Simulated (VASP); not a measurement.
# SrO: molecular dynamics with a thermostat, by thermostat

SrO, Fm-3m (no. 225), 216 atoms in the cell. PBE, molecular dynamics; PAW potentials Sr_sv, O (PBE set).

| Thermostat | Mean temperature (K) | Standard error of the mean temperature (K) | Relative fluctuation of the kinetic energy | Canonical value of that fluctuation | Force error on the training data (eV/Å) |
|---|---|---|---|---|---|
| none (NVE) | 250 | 0.0 | – | – | 0.004 |
| Nose-Hoover chain of 5, period 100 steps | 499 | 2.7 | 0.056 | 0.056 | 0.004 |
| Nose-Hoover, SMASS 5 | 500 | 2.0 | 0.311 | 0.056 | 0.004 |
| CSVR, period 5 steps | 499 | 0.4 | 0.057 | 0.056 | 0.004 |
| CSVR, period 20 steps | 498 | 0.8 | 0.057 | 0.056 | 0.004 |
| Nose-Hoover chain of 1, period 40 steps | 500 | 0.4 | 0.116 | 0.056 | 0.004 |

Limits: the forces come from a machine-learned force field (ML_FF) trained on 16 atoms, 2x2x2 mesh in a run that isn't shown, not from a calculation at each step; rows 2, 4, 5: the nuclei move classically: heat capacities belong near 3 kB/atom at any temperature, so values far from it show a badly sampled run, and the expansion is too large well below the Debye temperature; row 3: the kinetic energy fluctuates 5.6 times as much as in the canonical ensemble, so this thermostat doesn't sample it here; row 6: the kinetic energy fluctuates 2.1 times as much as in the canonical ensemble, so this thermostat doesn't sample it here.

## Input of the first row

INCAR:
```
ML_LMLFF = T            
ML_MODE  = run          
IBRION   = 0              # ionic algorithm
ISYM     = 0            
ML_OUTBLOCK= 10           
TEBEG    = 500          
TEEND    = 500          
MDALGO   = 1            
ANDERSEN_PROB= 0.0          
ISIF     = 2              # what is computed and relaxed
NSW      = 20000          # ionic steps
POTIM    = 1.0            # step
RANDOM_SEED= 938 0 0       
```

KPOINTS:
```
k-points
0
Gamma
  1 1 1
```

POSCAR:
```
SrO
1.0
   15.3978000000      0.0000000000      0.0000000000
    0.0000000000     15.3978000000      0.0000000000
    0.0000000000      0.0000000000     15.3978000000
Sr O
108 108
Direct
    0.1666666667      0.0000000000      0.0000000000
    0.1666666667      0.0000000000      0.3333333333
    0.1666666667      0.0000000000      0.6666666667
    0.1666666667      0.3333333333      0.0000000000
    0.1666666667      0.3333333333      0.3333333333
    0.1666666667      0.3333333333      0.6666666667
    0.1666666667      0.6666666667      0.0000000000
    0.1666666667      0.6666666667      0.3333333333
    0.1666666667      0.6666666667      0.6666666667
    0.5000000000      0.0000000000      0.0000000000
    0.5000000000      0.0000000000      0.3333333333
    0.5000000000      0.0000000000      0.6666666667
    0.5000000000      0.3333333333      0.0000000000
    0.5000000000      0.3333333333      0.3333333333
    0.5000000000      0.3333333333      0.6666666667
    0.5000000000      0.6666666667      0.0000000000
    0.5000000000      0.6666666667      0.3333333333
    0.5000000000      0.6666666667      0.6666666667
    0.8333333333      0.0000000000      0.0000000000
    0.8333333333      0.0000000000      0.3333333333
    0.8333333333      0.0000000000      0.6666666667
    0.8333333333      0.3333333333      0.0000000000
    0.8333333333      0.3333333333      0.3333333333
    0.8333333333      0.3333333333      0.6666666667
    0.8333333333      0.6666666667      0.0000000000
    0.8333333333      0.6666666667      0.3333333333
    0.8333333333      0.6666666667      0.6666666667
    0.1666666667      0.1666666667      0.1666666667
    0.1666666667      0.1666666667      0.5000000000
    0.1666666667      0.1666666667      0.8333333333
    0.1666666667      0.5000000000      0.1666666667
    0.1666666667      0.5000000000      0.5000000000
    0.1666666667      0.5000000000      0.8333333333
    0.1666666667      0.8333333333      0.1666666667
    0.1666666667      0.8333333333      0.5000000000
    0.1666666667      0.8333333333      0.8333333333
    0.5000000000      0.1666666667      0.1666666667
    0.5000000000      0.1666666667      0.5000000000
    0.5000000000      0.1666666667      0.8333333333
    0.5000000000      0.5000000000      0.1666666667
    0.5000000000      0.5000000000      0.5000000000
    0.5000000000      0.5000000000      0.8333333333
    0.5000000000      0.8333333333      0.1666666667
    0.5000000000      0.8333333333      0.5000000000
    0.5000000000      0.8333333333      0.8333333333
    0.8333333333      0.1666666667      0.1666666667
    0.8333333333      0.1666666667      0.5000000000
    0.8333333333      0.1666666667      0.8333333333
    0.8333333333      0.5000000000      0.1666666667
    0.8333333333      0.5000000000      0.5000000000
    0.8333333333      0.5000000000      0.8333333333
    0.8333333333      0.8333333333      0.1666666667
    0.8333333333      0.8333333333      0.5000000000
    0.8333333333      0.8333333333      0.8333333333
    0.0000000000      0.0000000000      0.1666666667
    0.0000000000      0.0000000000      0.5000000000
    0.0000000000      0.0000000000      0.8333333333
    0.0000000000      0.3333333333      0.1666666667
    0.0000000000      0.3333333333      0.5000000000
    0.0000000000      0.3333333333      0.8333333333
    0.0000000000      0.6666666667      0.1666666667
    0.0000000000      0.6666666667      0.5000000000
    0.0000000000      0.6666666667      0.8333333333
    0.3333333333      0.0000000000      0.1666666667
    0.3333333333      0.0000000000      0.5000000000
    0.3333333333      0.0000000000      0.8333333333
    0.3333333333      0.3333333333      0.1666666667
    0.3333333333      0.3333333333      0.5000000000
    0.3333333333      0.3333333333      0.8333333333
[... 95 lines left out ...]
    0.1666666667      0.0000000000      0.8333333333
    0.1666666667      0.3333333333      0.1666666667
    0.1666666667      0.3333333333      0.5000000000
    0.1666666667      0.3333333333      0.8333333333
    0.1666666667      0.6666666667      0.1666666667
    0.1666666667      0.6666666667      0.5000000000
    0.1666666667      0.6666666667      0.8333333333
    0.5000000000      0.0000000000      0.1666666667
    0.5000000000      0.0000000000      0.5000000000
    0.5000000000      0.0000000000      0.8333333333
    0.5000000000      0.3333333333      0.1666666667
    0.5000000000      0.3333333333      0.5000000000
    0.5000000000      0.3333333333      0.8333333333
    0.5000000000      0.6666666667      0.1666666667
    0.5000000000      0.6666666667      0.5000000000
    0.5000000000      0.6666666667      0.8333333333
    0.8333333333      0.0000000000      0.1666666667
    0.8333333333      0.0000000000      0.5000000000
    0.8333333333      0.0000000000      0.8333333333
    0.8333333333      0.3333333333      0.1666666667
    0.8333333333      0.3333333333      0.5000000000
    0.8333333333      0.3333333333      0.8333333333
    0.8333333333      0.6666666667      0.1666666667
    0.8333333333      0.6666666667      0.5000000000
    0.8333333333      0.6666666667      0.8333333333
    0.1666666667      0.1666666667      0.0000000000
    0.1666666667      0.1666666667      0.3333333333
    0.1666666667      0.1666666667      0.6666666667
    0.1666666667      0.5000000000      0.0000000000
    0.1666666667      0.5000000000      0.3333333333
    0.1666666667      0.5000000000      0.6666666667
    0.1666666667      0.8333333333      0.0000000000
    0.1666666667      0.8333333333      0.3333333333
    0.1666666667      0.8333333333      0.6666666667
    0.5000000000      0.1666666667      0.0000000000
    0.5000000000      0.1666666667      0.3333333333
    0.5000000000      0.1666666667      0.6666666667
    0.5000000000      0.5000000000      0.0000000000
    0.5000000000      0.5000000000      0.3333333333
    0.5000000000      0.5000000000      0.6666666667
    0.5000000000      0.8333333333      0.0000000000
    0.5000000000      0.8333333333      0.3333333333
    0.5000000000      0.8333333333      0.6666666667
    0.8333333333      0.1666666667      0.0000000000
    0.8333333333      0.1666666667      0.3333333333
    0.8333333333      0.1666666667      0.6666666667
    0.8333333333      0.5000000000      0.0000000000
    0.8333333333      0.5000000000      0.3333333333
    0.8333333333      0.5000000000      0.6666666667
    0.8333333333      0.8333333333      0.0000000000
    0.8333333333      0.8333333333      0.3333333333
    0.8333333333      0.8333333333      0.6666666667
```

Commands:
```
cat potpaw_PBE.64/Sr_sv/POTCAR potpaw_PBE.64/O/POTCAR > POTCAR
cp ../ML_FF ML_FF
mpirun -np 8 vasp_std > vasp.out
```

Changes of the last row against the first:
```
- MDALGO = 1
- ANDERSEN_PROB = 0.0
+ MDALGO = 4
+ NHC_NCHAINS = 1
+ NHC_PERIOD = 40
```

VASP 6.6.1 took 284 s on 8 cores (Intel Xeon Platinum 8259CL @ 2.50GHz (Skylake/Cascade Lake)), a shared host.
